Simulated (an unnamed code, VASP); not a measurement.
# Cross-check of NiS2 between VASP and the unnamed code

Aim: how closely do two programs agree when they are given the same cell, functional and k mesh? The cell is taken from a series of VASP runs on this material, whose earlier steps may have relaxed, scaled or displaced it; both programs get it as it stands. Other levels of theory on this material are compared in a session of their own.

Main program and level: unnamed code; plane waves, with VASP 6.6.1 beside it; band structure at PBEsol, spin-orbit coupling.

**1. The starting structure**

The structure is trigonal, space group R-3m (No. 166). Conventional cell: a = 3.313 Å, b = 3.313 Å, c = 18.437 Å, α = 90.00°, β = 90.00°, γ = 120.00°. Nearest to Ni lie 6 S at 2.23 Å. Nearest to S lie 3 Ni at 2.23 Å. Farther neighbours and most contacts between anions are not listed.

Coordinates:

```cif
data_structure
_symmetry_space_group_name_H-M 'R-3m:H'
_symmetry_Int_Tables_number 166
_cell_length_a 3.3135
_cell_length_b 3.3135
_cell_length_c 18.4375
_cell_angle_alpha 90.000
_cell_angle_beta 90.000
_cell_angle_gamma 120.000
_cell_volume 175.31
loop_
_atom_site_label
_atom_site_type_symbol
_atom_site_symmetry_multiplicity
_atom_site_Wyckoff_symbol
_atom_site_fract_x
_atom_site_fract_y
_atom_site_fract_z
_atom_site_occupancy
Ni1 Ni 3 a 0.00000 0.00000 0.00000 1
S1 S 6 c 0.66667 0.33333 0.93766 1
```

**2. VASP: band structure, PBEsol, spin-orbit coupling**

The same path points are solved in both programs, so levels can be compared one by one.

Lines of VASP's logs that name or quote its potential files are left out.

File INCAR:

```
SYSTEM = NiS2
PREC = Accurate
ENCUT = 400
EDIFF = 1E-06
NELM = 100
ISMEAR = 0
SIGMA = 0.02
LREAL = .FALSE.
ALGO = Normal
GGA = PS
LNONCOLLINEAR = .TRUE.
MAGMOM = 0 0 0 0 0 0 0 0 0
NBANDS = 34
GGA_COMPAT = .FALSE.
LASPH = .TRUE.
LSORBIT = .TRUE.
LMAXMIX = 4
LORBIT = 11
LWAVE = .FALSE.
LCHARG = .FALSE.
KPAR = 4
ISIF = 2
```

File POSCAR:

```
NiS2
1.0
    1.6567357990      0.9565168600      6.1458200000
   -1.6567357990      0.9565168600      6.1458200000
    0.0000000000     -1.9130337190      6.1458200000
Ni S
1 2
Direct
    0.0000000000      0.0000000000      0.0000000000
    0.6043289796      0.6043289796      0.6043289796
    0.3956710204      0.3956710204      0.3956710204
```

File KPOINTS:

```
Automatic mesh
0
Gamma
10 10 10
0 0 0
```

File KPOINTS_OPT:

```
Line mode
16
Line-mode
Reciprocal
  0.00000000   0.00000000   0.00000000 GAMMA
  0.50000000   0.00000000   0.00000000 L

  0.50000000   0.00000000   0.00000000 L
  0.50000000   0.18281525  -0.18281525 B1

  0.81718475   0.50000000   0.18281525 B
  0.50000000   0.50000000   0.50000000 Z

  0.50000000   0.50000000   0.50000000 Z
  0.00000000   0.00000000   0.00000000 GAMMA

  0.00000000   0.00000000   0.00000000 GAMMA
  0.34140762   0.00000000  -0.34140762 X

  0.65859238   0.34140762   0.00000000 Q
  0.50000000   0.50000000   0.00000000 F

  0.50000000   0.50000000   0.00000000 F
  0.65859238   0.65859238   0.18281525 P1

  0.65859238   0.65859238   0.18281525 P1
  0.50000000   0.50000000   0.50000000 Z

  0.50000000   0.00000000   0.00000000 L
  0.81718475   0.34140762   0.34140762 P
```

PAW data sets: Ni and S (PBE family, release 64).

The run is started by

```
mpirun -np 4 vasp_ncl
```

Numbers of over 12 decimals in the logs are rounded to 6 here.

Log:

```text
[banner, memory and clock lines left out]
running    4 mpi-ranks, on    1 nodes
 distrk:  each k-point on    1 cores,    4 groups
 distr:  one band on    1 cores,    1 groups

 POSCAR found type information on POSCAR NiS
 POSCAR found :  2 types and       3 ions
|                                                                             |
|               ----> ADVICE to this user running VASP <----                  |
|                                                                             |
|     You enforced a specific xc type in the INCAR file but a different       |
|     [... a line on the potential file left out ...]
|     I HOPE YOU KNOW WHAT YOU ARE DOING!                                     |
|                                                                             |

 LDA part: xc-table for (Slater+PW92), standard interpolation
 POSCAR, INCAR and KPOINTS ok, starting setup
 FFT: planning ... GRIDC
 FFT: planning ... GRID_SOFT
 FFT: planning ... GRID
 WAVECAR not read
 entering main loop
       N       E                     dE             d eps       ncg     rms          rms(c)
DAV:   1     0.151662863315E+03    0.15166E+03   -0.79475E+03  7888   0.105E+03
DAV:   2    -0.251514678950E+00   -0.15191E+03   -0.14135E+03  8472   0.271E+02
DAV:   3    -0.182698535119E+02   -0.18018E+02   -0.17376E+02  9356   0.103E+02
DAV:   4    -0.189437843314E+02   -0.67393E+00   -0.67076E+00  9972   0.219E+01
DAV:   5    -0.189689289191E+02   -0.25145E-01   -0.25133E-01 11372   0.417E+00    0.207E+01
DAV:   6    -0.271468842154E+02   -0.81780E+01   -0.47001E+01  9140   0.186E+02    0.390E+01
DAV:   7    -0.167766982416E+02    0.10370E+02   -0.14950E+01 10056   0.979E+01    0.118E+01
DAV:   8    -0.157548234792E+02    0.10219E+01   -0.61201E+00 11420   0.601E+01    0.488E+00
DAV:   9    -0.157540020451E+02    0.82143E-03   -0.18262E+00 11398   0.199E+01    0.176E+00
DAV:  10    -0.157531461980E+02    0.85585E-03   -0.88893E-02  9266   0.278E+00    0.120E+00
DAV:  11    -0.157484047935E+02    0.47414E-02   -0.76396E-03 11252   0.810E-01    0.533E-01
DAV:  12    -0.157475974236E+02    0.80737E-03   -0.99690E-04 11820   0.589E-01    0.268E-01
DAV:  13    -0.157475323559E+02    0.65068E-04   -0.18827E-04 11856   0.141E-01    0.204E-01
DAV:  14    -0.157474153694E+02    0.11699E-03   -0.40926E-04  9702   0.436E-01    0.237E-02
DAV:  15    -0.157474232220E+02   -0.78526E-05   -0.49297E-05  9664   0.561E-02    0.132E-02
DAV:  16    -0.157474239183E+02   -0.69625E-06   -0.14851E-06  8396   0.192E-02
   1 F= -.15747424E+02 E0= -.15747424E+02  d E =-.208281E-13  mag=     0.0000    -0.0000    -0.0000
 Start KPOINTS_OPT (optional k-point list driver)
k-point batch [1-116\144]
       N       E                     dE             ncg
DAV:   1     0.166542422280E+05   -0.38972E+05     7888
DAV:   2    -0.186498753930E+03   -0.16841E+05     8636
DAV:   3    -0.210616440570E+04   -0.19197E+04     9056
DAV:   4    -0.217338522514E+04   -0.67221E+02     9808
DAV:   5    -0.217570902036E+04   -0.23238E+01    11366
DAV:   6    -0.217576109821E+04   -0.52078E-01    10020
DAV:   7    -0.217576380603E+04   -0.27078E-02    12132
DAV:   8    -0.217576383427E+04   -0.28241E-04     8038
DAV:   9    -0.217576383620E+04   -0.19277E-05     6742
DAV:  10    -0.217576383633E+04   -0.13394E-06     6276
k-point batch [117-144\144]
       N       E                     dE             ncg
DAV:   1     0.464381949780E+05   -0.10325E+05     1904
DAV:   2     0.423389788942E+05   -0.40992E+04     2074
DAV:   3     0.418803541212E+05   -0.45862E+03     2314
DAV:   4     0.418649287567E+05   -0.15425E+02     2212
DAV:   5     0.418644114935E+05   -0.51726E+00     2822
DAV:   6     0.418644030319E+05   -0.84616E-02     2292
DAV:   7     0.418644025679E+05   -0.46401E-03     2942
DAV:   8     0.418644025616E+05   -0.63071E-05     1814
DAV:   9     0.418644025613E+05   -0.27096E-06     1542
```

From OUTCAR (step 2):

```text
ion  position               nearest neighbor table
   1  0.000  0.000  0.000-   2 2.23   2 2.23   3 2.23   3 2.23   2 2.23   3 2.23
   2  0.604  0.604  0.604-   1 2.23   1 2.23   1 2.23
   3  0.396  0.396  0.396-   1 2.23   1 2.23   1 2.23

  LATTYP: Found a trigonal (rhomboedric) cell.
 ALAT       =     6.4366762761
 COS(alpha) =     0.8675008250

 Subroutine GETGRP returns: Found 12 space group operations
 (whereof 12 operations were pure point group operations)

The static configuration has the point symmetry D_3d.

 Found    116 irreducible k-points:

   k-points           NKPTS =    116   k-points in BZ     NKDIM =    116   number of bands    NBANDS=     34

   dimension x,y,z NGX =    42 NGY =   42 NGZ =   42
   dimension x,y,z NGXF=    84 NGYF=   84 NGZF=   84

   ENCUT  =  400.0 eV  29.40 Ry    5.42 a.u.  10.50 10.50 10.50*2*pi/ulx,y,z

   NELECT =      22.0000    total number of electrons

 k-points in reciprocal lattice and weights: Automatic mesh
   0.00000000  0.00000000  0.00000000       0.001
   0.10000000  0.00000000  0.00000000       0.006
   0.20000000  0.00000000  0.00000000       0.006
   0.30000000  0.00000000 -0.00000000       0.006
   0.40000000  0.00000000 -0.00000000       0.006
   0.50000000  0.00000000 -0.00000000       0.003
   0.10000000  0.10000000  0.00000000       0.006
   0.20000000  0.10000000  0.00000000       0.012
   0.30000000  0.10000000 -0.00000000       0.012
[...]
-0.40000000  0.50000000  0.40000000       0.006
   0.50000000  0.50000000  0.50000000       0.001

 average (electrostatic) potential at core
       1 -87.9483       2 -87.7321       3 -87.7321

 E-fermi :   4.2995

 k-point     1 :       0.0000    0.0000    0.0000
  band No.  band energies     occupation
    ...
     18       3.8178      1.00000
     19       3.9567      1.00000
     20       3.9567      1.00000
     21       4.0218      1.00000
     22       4.0218      1.00000
     23       5.9261      0.00000
     24       5.9261      0.00000
     25       5.9305      0.00000
     26       5.9305      0.00000
     27      10.2101      0.00000
    ...

 k-point     2 :       0.1000    0.0000    0.0000
  band No.  band energies     occupation
    ...
     18       3.5018      1.00000
     19       3.8496      1.00000
     20       3.8496      1.00000
     21       4.0250      1.00000
     22       4.0250      1.00000
     23       5.4093      0.00000
     24       5.4093      0.00000
     25       5.8435      0.00000
     26       5.8435      0.00000
     27      10.5527      0.00000
    ...

 k-point     3 :       0.2000    0.0000    0.0000
  band No.  band energies     occupation
    ...
     18       2.9117      1.00000
     19       3.4502      1.00000
     20       3.4502      1.00000
     21       4.0294      1.00000
     22       4.0294      1.00000
     23       4.7600      0.00000
     24       4.7600      0.00000
     25       5.7261      0.00000
     26       5.7261      0.00000
     27      10.3874      0.00000
    ...

  Total       -0.1943207     -0.1943207     -0.1026545      0.0000000     -0.0000000      0.0000000
  in kB       -5.3278579     -5.3278579     -2.8145670      0.0000000     -0.0000000      0.0000000
  external PRESSURE =      -4.4900943 kB  Pullay stress =       0.0000000 kB

  energy-cutoff  :      400.00
  volume of cell :       58.44
      direct lattice vectors                 reciprocal lattice vectors
     1.656735799  0.956516860  6.145820000     0.301798271  0.174243313  0.054237406
    -1.656735799  0.956516860  6.145820000    -0.301798271  0.174243313  0.054237406
     0.000000000 -1.913033719  6.145820000     0.000000000 -0.348486626  0.054237406

 POSITION                                       TOTAL-FORCE (eV/Angst)
 -----------------------------------------------------------------------------------
      0.00000      0.00000      0.00000         0.000000      0.000000     -0.000000
      0.00000      0.00000     11.14229        -0.000000     -0.000000     -0.007330
      0.00000      0.00000      7.29517        -0.000000      0.000000      0.007330
 -----------------------------------------------------------------------------------
    total drift:                               -0.000000      0.000000     -0.000000

  FREE ENERGIE OF THE ION-ELECTRON SYSTEM (eV)
  ---------------------------------------------------
  free  energy   TOTEN  =       -15.7474239183 eV

  energy  without entropy=      -15.7474239183  energy(sigma->0) =      -15.74742392

 Spin-Orbit-Coupling matrix elements
 Ion:    1  E_soc:     -0.0177042
 Ion:    2  E_soc:     -0.0016088
 Ion:    3  E_soc:     -0.0016088

 total charge
# of ion       s       p       d       tot
------------------------------------------
    1        0.508   0.730   8.318   9.557
    2        1.365   2.253   0.000   3.617
    3        1.365   2.253   0.000   3.617
--------------------------------------------------
tot          3.237   5.236   8.318  16.791

 magnetization (x)
# of ion       s       p       d       tot
------------------------------------------
    1        0.000  -0.000   0.000   0.000
    2       -0.000   0.000   0.000  -0.000
    3       -0.000   0.000   0.000  -0.000
--------------------------------------------------
tot         -0.000  -0.000   0.000  -0.000

 magnetization (y)
# of ion       s       p       d       tot
------------------------------------------
    1        0.000  -0.000   0.000  -0.000
    2        0.000   0.000   0.000   0.000
    3        0.000   0.000   0.000   0.000
--------------------------------------------------
tot          0.000  -0.000   0.000  -0.000

 magnetization (z)
# of ion       s       p       d       tot
------------------------------------------
    1        0.000   0.000   0.000   0.000
    2        0.000   0.000   0.000   0.000
    3        0.000   0.000   0.000   0.000
--------------------------------------------------
tot          0.000   0.000   0.000   0.000

[... 3 further parts left out ...]
```

The run ends at a pressure of -0.45 GPa, with forces up to 0.0073 eV/Å.

(Part 1 of 2 ends here.)

[Lines on the potential files, build, host, timing and source positions are cut from VASP's logs without a mark.]

[Logs are printed without paths, hosts, clocks, repeated set-up lines and the standing remarks that a program may print on its own settings, such as how far it seeks lower states.]

[Hosts, paths, dates, database ids (printed as entryN), source tags and the programs' standing remarks are cut or masked in the printed files.]
